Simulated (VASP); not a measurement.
# GaIr (P4/mmm) in VASP: notebook

The runs below take GaIr through single point, with r2SCAN.

Program: VASP 6.6.1. These are calculated values, not measurements. Logs are shortened: lines on timing, memory, paths and dates and some standing lists are left out, and cuts for length are marked.

### Step 1. The cell of the first run

The structure is tetragonal, space group P4/mmm (No. 123). Conventional cell: a = 3.244 Å, b = 3.244 Å, c = 3.004 Å, α = 90.00°, β = 90.00°, γ = 90.00°. Within 3.6 Å of Ga (site symmetry 4/mmm) lie 8 Ir at 2.74 Å and 6 Ga at 3.00 to 3.24 Å. Ir (site symmetry 4/mmm) has 8 Ga at 2.74 Å and 6 Ir at 3.00 to 3.24 Å within 3.6 Å.

### Step 2. Single point, r2SCAN (strain +0.080 along x and y, +0.000 along z)

File POSCAR:

```
GaIr
1.0
    3.2443200000      0.0000000000      0.0000000000
    0.0000000000      3.2443200000      0.0000000000
    0.0000000000      0.0000000000      3.0040000000
Ga Ir
1 1
Direct
    0.0000000000      0.0000000000      0.0000000000
    0.5000000000      0.5000000000      0.5000000000
```

File INCAR.step1:

```
  PREC = Accurate
  ENCUT = 520
  ISMEAR = 0
  SIGMA = 0.15
  LREAL = F
  LASPH = T
  NELM = 100
  NBANDS = 18
  GGA = PE
  ALGO = Normal
  EDIFF = 1E-4
  LWAVE = T
  LCHARG = F
```

File INCAR.step2:

```
  PREC = Accurate
  ENCUT = 520
  EDIFF = 1E-6
  ISMEAR = 0
  SIGMA = 0.15
  LREAL = F
  LASPH = T
  NELM = 100
  ALGO = Normal
  ISIF = 2
  LWAVE = F
  LCHARG = F
  METAGGA = R2SCAN
  LMIXTAU = T
  NBANDS = 18
  ISTART = 1
```

File KPOINTS:

```
Automatic mesh
0
Gamma
  16 16 16
```

Potentials or basis: VASP PAW PBE potentials, release 64 (Ga_d, Ir).

The run is started by

```
$ cat potpaw_PBE.64/Ga_d/POTCAR potpaw_PBE.64/Ir/POTCAR > POTCAR
$ cp INCAR.step1 INCAR
$ mpirun -np 1 vasp_std > vasp.out
$ cp INCAR.step2 INCAR
$ mpirun -np 1 vasp_std > vasp.out
```

OUTCAR:

```text
PREC = Accurate
   ENCUT = 520
   EDIFF = 1E-6
   ISMEAR = 0
   LREAL = F
   LASPH = T
   NELM = 100
   ISIF = 2
   METAGGA = R2SCAN
   ISTART = 1

 ion  position               nearest neighbor table
   1  0.000  0.000  0.000-   2 2.74   2 2.74   2 2.74   2 2.74   2 2.74   2 2.74   2 2.74   2 2.74

   2  0.500  0.500  0.500-   1 2.74   1 2.74   1 2.74   1 2.74   1 2.74   1 2.74   1 2.74   1 2.74

  LATTYP: Found a simple tetragonal cell.
 ALAT       =     3.2443200000
 C/A-ratio  =     0.9259259259

  Lattice vectors:

 A1 = (   3.2443200000,   0.0000000000,   0.0000000000)
 A2 = (   0.0000000000,   3.2443200000,   0.0000000000)
 A3 = (   0.0000000000,   0.0000000000,   3.0040000000)

Analysis of symmetry for initial positions (statically):
=====================================================================
 Subroutine PRICEL returns:
 Original cell was already a primitive cell.

 Routine SETGRP: Setting up the symmetry group for a
 simple tetragonal supercell.

 Subroutine GETGRP returns: Found 16 space group operations
 (whereof 16 operations were pure point group operations)
 out of a pool of 16 trial point group operations.

The static configuration has the point symmetry D_4h.

Analysis of symmetry for dynamics (positions and initial velocities):
=====================================================================
 Subroutine PRICEL returns:
 Original cell was already a primitive cell.

 Routine SETGRP: Setting up the symmetry group for a
 simple tetragonal supercell.

 Subroutine GETGRP returns: Found 16 space group operations
 (whereof 16 operations were pure point group operations)
 out of a pool of 16 trial point group operations.

The dynamic configuration has the point symmetry D_4h.

 Subroutine INISYM returns: Found 16 space group operations
 (whereof 16 operations are pure point group operations),
 and found     1 'primitive' translations

----------------------------------------------------------------------------------------

                                     Primitive cell

  volume of cell :      31.6189

  direct lattice vectors                    reciprocal lattice vectors
     3.244320000  0.000000000  0.000000000     0.308231001  0.000000000  0.000000000
     0.000000000  3.244320000  0.000000000     0.000000000  0.308231001  0.000000000
     0.000000000  0.000000000  3.004000000     0.000000000  0.000000000  0.332889481

  length of vectors
     3.244320000  3.244320000  3.004000000     0.308231001  0.308231001  0.332889481

  position of ions in fractional coordinates (direct lattice)
     0.000000000  0.000000000  0.000000000
     0.500000000  0.500000000  0.500000000

  ion indices of the primitive-cell ions
   primitive index   ion index
                 1           1
                 2           2

----------------------------------------------------------------------------------------

 KPOINTS: Automatic mesh

Automatic generation of k-mesh.
 Grid dimensions read from file:
 generate k-points for:   16   16   16

 Generating k-lattice:

  Cartesian coordinates                     Fractional coordinates (reciprocal lattice)
     0.019264438  0.000000000  0.000000000     0.062500000  0.000000000  0.000000000
     0.000000000  0.019264438  0.000000000     0.000000000  0.062500000  0.000000000
     0.000000000  0.000000000  0.020805593     0.000000000  0.000000000  0.062500000

  Length of vectors
     0.019264438  0.019264438  0.020805593

  Shift w.r.t. Gamma in fractional coordinates (k-lattice)
     0.000000000  0.000000000  0.000000000

 Subroutine IBZKPT returns following result:
 ===========================================

 Found    405 irreducible k-points:

 Following reciprocal coordinates:
            Coordinates               Weight
  0.000000  0.000000  0.000000      1.000000
  0.062500  0.000000  0.000000      4.000000
  0.125000  0.000000  0.000000      4.000000
  0.187500  0.000000  0.000000      4.000000
  0.250000  0.000000  0.000000      4.000000
  0.312500  0.000000  0.000000      4.000000
[... 16 lines left out ...]
  0.437500  0.125000  0.000000      8.000000
  0.500000  0.125000  0.000000      4.000000
 [... further k-points ...]
   k-points           NKPTS =    405   k-points in BZ     NKDIM =    405   number of bands    NBANDS=     18
   number of dos      NEDOS =    301   number of ions     NIONS =      2
   total plane-waves  NPLWV =  13824
   dimension x,y,z NGX =    24 NGY =   24 NGZ =   24
   dimension x,y,z NGXF=    48 NGYF=   48 NGZF=   48
   ions per type =               1   1
   NGX,Y,Z   is equivalent  to a cutoff of  12.30, 12.30, 13.28 a.u.
   NGXF,Y,Z  is equivalent  to a cutoff of  24.60, 24.60, 26.56 a.u.
 SYSTEM =  unknown system
   PREC   = accura    normal or accurate (medium, high low for compatibility)
   ISTART =      1    job   : 0-new  1-cont  2-samecut
   ICHARG =      0    charge: 1-file 2-atom 10-const
   ISPIN  =      1    spin polarized calculation?
   LNONCOLLINEAR =      F non collinear calculations
   LSORBIT =      F    spin-orbit coupling
   LASPH  =      T    aspherical Exc in radial PAW
   ENCUT  =  520.0 eV  38.22 Ry    6.18 a.u.   6.03  6.03  5.59*2*pi/ulx,y,z
   NELM   =    100;   NELMIN=  2; NELMDL=  0     # of ELM steps
   EDIFF  = 0.1E-05   stopping-criterion for ELM
   LREAL  =      F    real-space projection
   EDIFFG = 0.1E-04   stopping-criterion for IOM
   NSW    =      0    number of steps for IOM
   IBRION =     -1    ionic relax: 0-MD 1-quasi-New 2-CG
   NFREE  =      0    steps in history (QN), initial steepest desc. (CG)
   ISIF   =      2    stress and relaxation
   ISYM   =      2    0-nonsym 1-usesym 2-fastsym
   POTIM  = 0.5000    time-step for ionic-motion
   TEBEG  =    0.0;   TEEND  =   0.0 temperature during run
   PSTRESS=    0.0 pullay stress
   NELECT =      22.0000    total number of electrons
   NUPDOWN=      -1.0000    fix difference up-down
   EMIN   =  10.00;   EMAX   =-10.00  energy-range for DOS
   EFERMI =   0.00;   METHOD = LEGACY
   ISMEAR =     0;   SIGMA  =   0.15  broadening in eV -4-tet -1-fermi 0-gaus
   EFERMI_NEDOS =   21; number of points for ismear=-14 and -15
   IALGO  =     38    algorithm
   IMIX   =      4    mixing-type and parameters
     AMIX     =   0.40;   BMIX     =  1.00
     AMIX_MAG =   1.60;   BMIX_MAG =  1.00
  volume/ion in A,a.u.               =      15.81       106.69
  Fermi-wavevector in a.u.,A,eV,Ry     =   1.450663  2.741356 28.632427  2.104424
  Thomas-Fermi vector in A             =   2.568249
   LORBIT       =      0    0 simple, 1 ext, 2 COOP (PROOUT), +10 PAW based schemes
   METAGGA = R2SCAN    functional components
   LHFCALC =     F    Hartree Fock is set to
   AEXX    =    0.0000 exact exchange contribution
   IVDW    =     0    specifies the selected vdW correction
   LEPSILON=     F    determine dielectric tensor
   LRPA    =     F    only Hartree local field effects (RPA)
 non-spin polarized calculation
 Gauss-broadening in eV      SIGMA  =   0.15
  energy-cutoff  :      520.00
  volume of cell :       31.62
 maximum number of plane-waves:       872
   NGX = 13   NGY = 13   NGZ = 11

 number of electron      22.0000018 magnetization

 Free energy of the ion-electron system (eV)
  ---------------------------------------------------
  ext. energy  EPLUGINS =         0.00000000
  ---------------------------------------------------
  free energy    TOTEN  =       -64.36196866 eV

  energy without entropy =      -64.34848762  energy(sigma->0) =      -64.35522814

 E-fermi :   7.6516     XC(G=0): -13.9323

 val. band max:        7.6492079537   @ k =   0.5000   0.1250   0.0625
 cond. band min:       7.6526419063   @ k =   0.3750   0.3750   0.4375
 fundamental gap:      0.0034339527
 Fermi energy:         7.6516432723

 k-point     1 :       0.0000    0.0000    0.0000
  band No.  band energies     occupation
      1      -8.0656      2.00000
      2      -8.0029      2.00000
      3      -7.8761      2.00000
      4      -7.8543      2.00000
      5      -7.8543      2.00000
      6      -4.1674      2.00000
[... 10 lines left out ...]
     17      20.4135      0.00000
     18      25.7491      0.00000

 k-point     2 :       0.0625    0.0000    0.0000
  band No.  band energies     occupation
      1      -8.0636      2.00000
      2      -7.9984      2.00000
      3      -7.8771      2.00000
      4      -7.8554      2.00000
      5      -7.8538      2.00000
      6      -4.0984      2.00000
[... 10 lines left out ...]
     17      20.3337      0.00000
     18      25.6367      0.00000

 k-point     3 :       0.1250    0.0000    0.0000
  band No.  band energies     occupation
      1      -8.0585      2.00000
      2      -7.9855      2.00000
      3      -7.8797      2.00000
      4      -7.8583      2.00000
      5      -7.8522      2.00000
      6      -3.8925      2.00000
[... 10 lines left out ...]
     17      20.6708      0.00000
     18      25.1685      0.00000

 k-point     4 :       0.1875    0.0000    0.0000
  band No.  band energies     occupation
      1      -8.0516      2.00000
      2      -7.9654      2.00000
      3      -7.8837      2.00000
      4      -7.8627      2.00000
      5      -7.8498      2.00000
      6      -3.5531      2.00000
[... 10 lines left out ...]
     17      21.7465      0.00000
     18      24.2294      0.00000

 k-point     5 :       0.2500    0.0000    0.0000
  band No.  band energies     occupation
      1      -8.0442      2.00000
      2      -7.9413      2.00000
      3      -7.8884      2.00000
      4      -7.8678      2.00000
      5      -7.8470      2.00000
      6      -3.0860      2.00000
[... 10 lines left out ...]
     17      23.0018      0.00000
     18      23.0023      0.00000

 k-point     6 :       0.3125    0.0000    0.0000
  band No.  band energies     occupation
      1      -8.0372      2.00000
      2      -7.9168      2.00000
      3      -7.8930      2.00000
      4      -7.8730      2.00000
      5      -7.8442      2.00000
      6      -2.4992      2.00000
[... 10 lines left out ...]
     17      21.6782      0.00000
     18      22.6971      0.00000

 k-point     7 :       0.3750    0.0000    0.0000
  band No.  band energies     occupation
      1      -8.0315      2.00000
      2      -7.8970      2.00000
      3      -7.8961      2.00000
      4      -7.8773      2.00000
      5      -7.8419      2.00000
      6      -1.8040      2.00000
[... 10 lines left out ...]
     17      20.3467      0.00000
     18      21.7140      0.00000

 k-point     8 :       0.4375    0.0000    0.0000
  band No.  band energies     occupation
      1      -8.0278      2.00000
      2      -7.8996      2.00000
      3      -7.8822      2.00000
      4      -7.8802      2.00000
      5      -7.8403      2.00000
      6      -1.0173      2.00000
[... 10 lines left out ...]
     17      19.1631      0.00000
     18      20.9620      0.00000
[... 229 lines left out ...]
     17      21.5886      0.00000
     18      22.5679      0.00000

 k-point    20 :       0.2500    0.1250    0.0000
  band No.  band energies     occupation
      1      -8.0370      2.00000
      2      -7.9263      2.00000
      3      -7.9003      2.00000
      4      -7.8708      2.00000
      5      -7.8515      2.00000
      6      -2.8310      2.00000
[... 10 lines left out ...]
     17      21.3939      0.00000
     18      23.1913      0.00000

 k-point    21 :       0.3125    0.1250    0.0000
  band No.  band energies     occupation
      1      -8.0303      2.00000
      2      -7.9078      2.00000
      3      -7.9025      2.00000
      4      -7.8760      2.00000
      5      -7.8507      2.00000
      6      -2.2608      2.00000
[... 10 lines left out ...]
     17      20.3415      0.00000
     18      23.7349      0.00000

 k-point    22 :       0.3750    0.1250    0.0000
  band No.  band energies     occupation
      1      -8.0250      2.00000
      2      -7.9140      2.00000
      3      -7.8822      2.00000
      4      -7.8805      2.00000
      5      -7.8500      2.00000
      6      -1.5920      2.00000
[... 10 lines left out ...]
     17      20.1931      0.00000
     18      22.5240      0.00000

 k-point    23 :       0.4375    0.1250    0.0000
  band No.  band energies     occupation
      1      -8.0215      2.00000
      2      -7.9180      2.00000
      3      -7.8835      2.00000
      4      -7.8686      2.00000
      5      -7.8495      2.00000
      6      -0.8529      2.00000
[... 10 lines left out ...]
     17      20.4150      0.00000
     18      21.5028      0.00000

 k-point    24 :       0.5000    0.1250    0.0000
  band No.  band energies     occupation
      1      -8.0203      2.00000
      2      -7.9195      2.00000
      3      -7.8846      2.00000
      4      -7.8638      2.00000
      5      -7.8493      2.00000
      6      -0.2729      2.00000
[... 10 lines left out ...]
     17      20.5146      0.00000
     18      21.0152      0.00000

 [... further k-points ...]

------------------------ aborting loop because EDIFF is reached ----------------------------------------

  FORCE on cell =-STRESS in cart. coord.  units (eV):
  Direction    XX          YY          ZZ          XY          YZ          ZX
  --------------------------------------------------------------------------------------
  -------------------------------------------------------------------------------------
  Total       -4.9667519     -4.9667519     -3.2291673      0.0000000      0.0000000      0.0000000
  in kB     -251.6724964   -251.6724964   -163.6265714      0.0000000      0.0000000      0.0000000
  external PRESSURE =    -222.3238547 kB  Pullay stress =       0.0000000 kB

 VOLUME and BASIS-vectors are now :
 -----------------------------------------------------------------------------
  energy-cutoff  :      520.00
  volume of cell :       31.62
      direct lattice vectors                 reciprocal lattice vectors
     3.244320000  0.000000000  0.000000000     0.308231001  0.000000000  0.000000000
     0.000000000  3.244320000  0.000000000     0.000000000  0.308231001  0.000000000
     0.000000000  0.000000000  3.004000000     0.000000000  0.000000000  0.332889481

 POSITION                                       TOTAL-FORCE (eV/Angst)
 -----------------------------------------------------------------------------------
      0.00000      0.00000      0.00000         0.000000      0.000000      0.000000
      1.62216      1.62216      1.50200         0.000000      0.000000      0.000000
 -----------------------------------------------------------------------------------
    total drift:                                0.000000      0.000000     -0.000000

  FREE ENERGIE OF THE ION-ELECTRON SYSTEM (eV)
  ---------------------------------------------------
  free  energy   TOTEN  =       -64.3619686585 eV

  energy  without entropy=      -64.3484876200  energy(sigma->0) =      -64.35522814
```

Run time: 2.6 min. Hardware: 1 thread of Intel Xeon 6975P-C (Granite Rapids), shared host; peak memory 0.34 GiB.

What came out:

- Free energy: -64.3620 eV
- Pressure: -22.2 GPa
- Band gap on the k mesh: zero (bands 11 and 12 overlap by 1.15 eV)

Caveat: the cell differs from its parent crystal (strain +0.080 along x and y, +0.000 along z); the stress differs along the axes, from -25 to -16 GPa; the PAW data sets were made with another functional, which shifts forces and pressure a little; spin-orbit coupling is left out, which moves the levels of the heavy elements.

### Step 3. Single point, r2SCAN (strain +0.040 along x and y, +0.080 along z)

File POSCAR:

```
GaIr
1.0
    3.1241600000      0.0000000000      0.0000000000
    0.0000000000      3.1241600000      0.0000000000
    0.0000000000      0.0000000000      3.2443200000
Ga Ir
1 1
Direct
    0.0000000000      0.0000000000      0.0000000000
    0.5000000000      0.5000000000      0.5000000000
```

File INCAR.step1:

```
SYSTEM = GaIr
  PREC = Accurate
  ENCUT = 520
  ISMEAR = 0
  SIGMA = 0.15
  LREAL = .False.
  LASPH = .True.
  NELM = 80
  NBANDS = 18
  GGA = PE
  ALGO = Normal
  EDIFF = 1E-4
  LWAVE = .True.
  LCHARG = .False.
```

File INCAR.step2:

```
SYSTEM = GaIr
  PREC = Accurate
  ENCUT = 520
  EDIFF = 1E-6
  ISMEAR = 0
  SIGMA = 0.15
  LREAL = .False.
  LASPH = .True.
  NELM = 80
  ALGO = Normal
  ISIF = 2
  LWAVE = .False.
  LCHARG = .True.
  METAGGA = R2SCAN
  LMIXTAU = .True.
  LELF = .True.
  LVHAR = .True.
  NBANDS = 18
  ISTART = 1
```

File KPOINTS:

```
Automatic mesh
0
Gamma
  16 16 16
  0 0 0
```

Potentials or basis: VASP PAW PBE potentials, release 64 (Ga_d, Ir).

The run is started by

```
$ cat potpaw_PBE.64/Ga_d/POTCAR potpaw_PBE.64/Ir/POTCAR > POTCAR
$ cp INCAR.step1 INCAR
$ mpirun -np 1 vasp_std > vasp.out
$ cp INCAR.step2 INCAR
$ mpirun -np 1 vasp_std > vasp.out
```

Run time: 2.6 min. Hardware: 1 thread of Intel Xeon 6975P-C (Granite Rapids), shared host; peak memory 0.34 GiB.

It converged, with:

```
Free energy            : -64.3961 eV
Pressure               : -22.9 GPa
Band gap on the k mesh : zero (bands 11 and 12 overlap by 0.86 eV)
```

Stress tensor (GPa, compression positive):
```
-22.89   0.00   0.00
  0.00 -22.89   0.00
  0.00   0.00 -23.01
```

Levels at points of the mesh, in eV from the Fermi level:
| k point | band 9 | band 10 | band 11 | band 12 | band 13 | band 14 |
| --- | --- | --- | --- | --- | --- | --- |
| (0.00, 0.00, 0.00) | -1.29 | -1.29 | -1.13 | 3.31 | 4.42 | 4.42 |
| (0.50, 0.00, 0.00) | -3.29 | -2.90 | -1.21 | 0.53 | 9.06 | 9.97 |
| (0.50, 0.50, 0.00) | -2.70 | -2.40 | -2.40 | 0.11 | 2.88 | 2.89 |
| (0.00, 0.00, 0.50) | -2.87 | -2.87 | -1.08 | -0.08 | 9.33 | 10.36 |
| (0.50, 0.00, 0.50) | -2.77 | -2.21 | -2.08 | -0.14 | 2.40 | 2.85 |
| (0.50, 0.50, 0.50) | -1.57 | -0.10 | 0.17 | 3.57 | 3.57 | 3.58 |

Caveat: the cell differs from its parent crystal (strain +0.040 along x and y, +0.080 along z); the cell stands under tension; the PAW data sets were made with another functional, which shifts forces and pressure a little; spin-orbit coupling is left out, which moves the levels of the heavy elements.

(Continued in part 2 of 2.)

The gap in the log of VASP goes by the Fermi energy; the results here count the filled bands.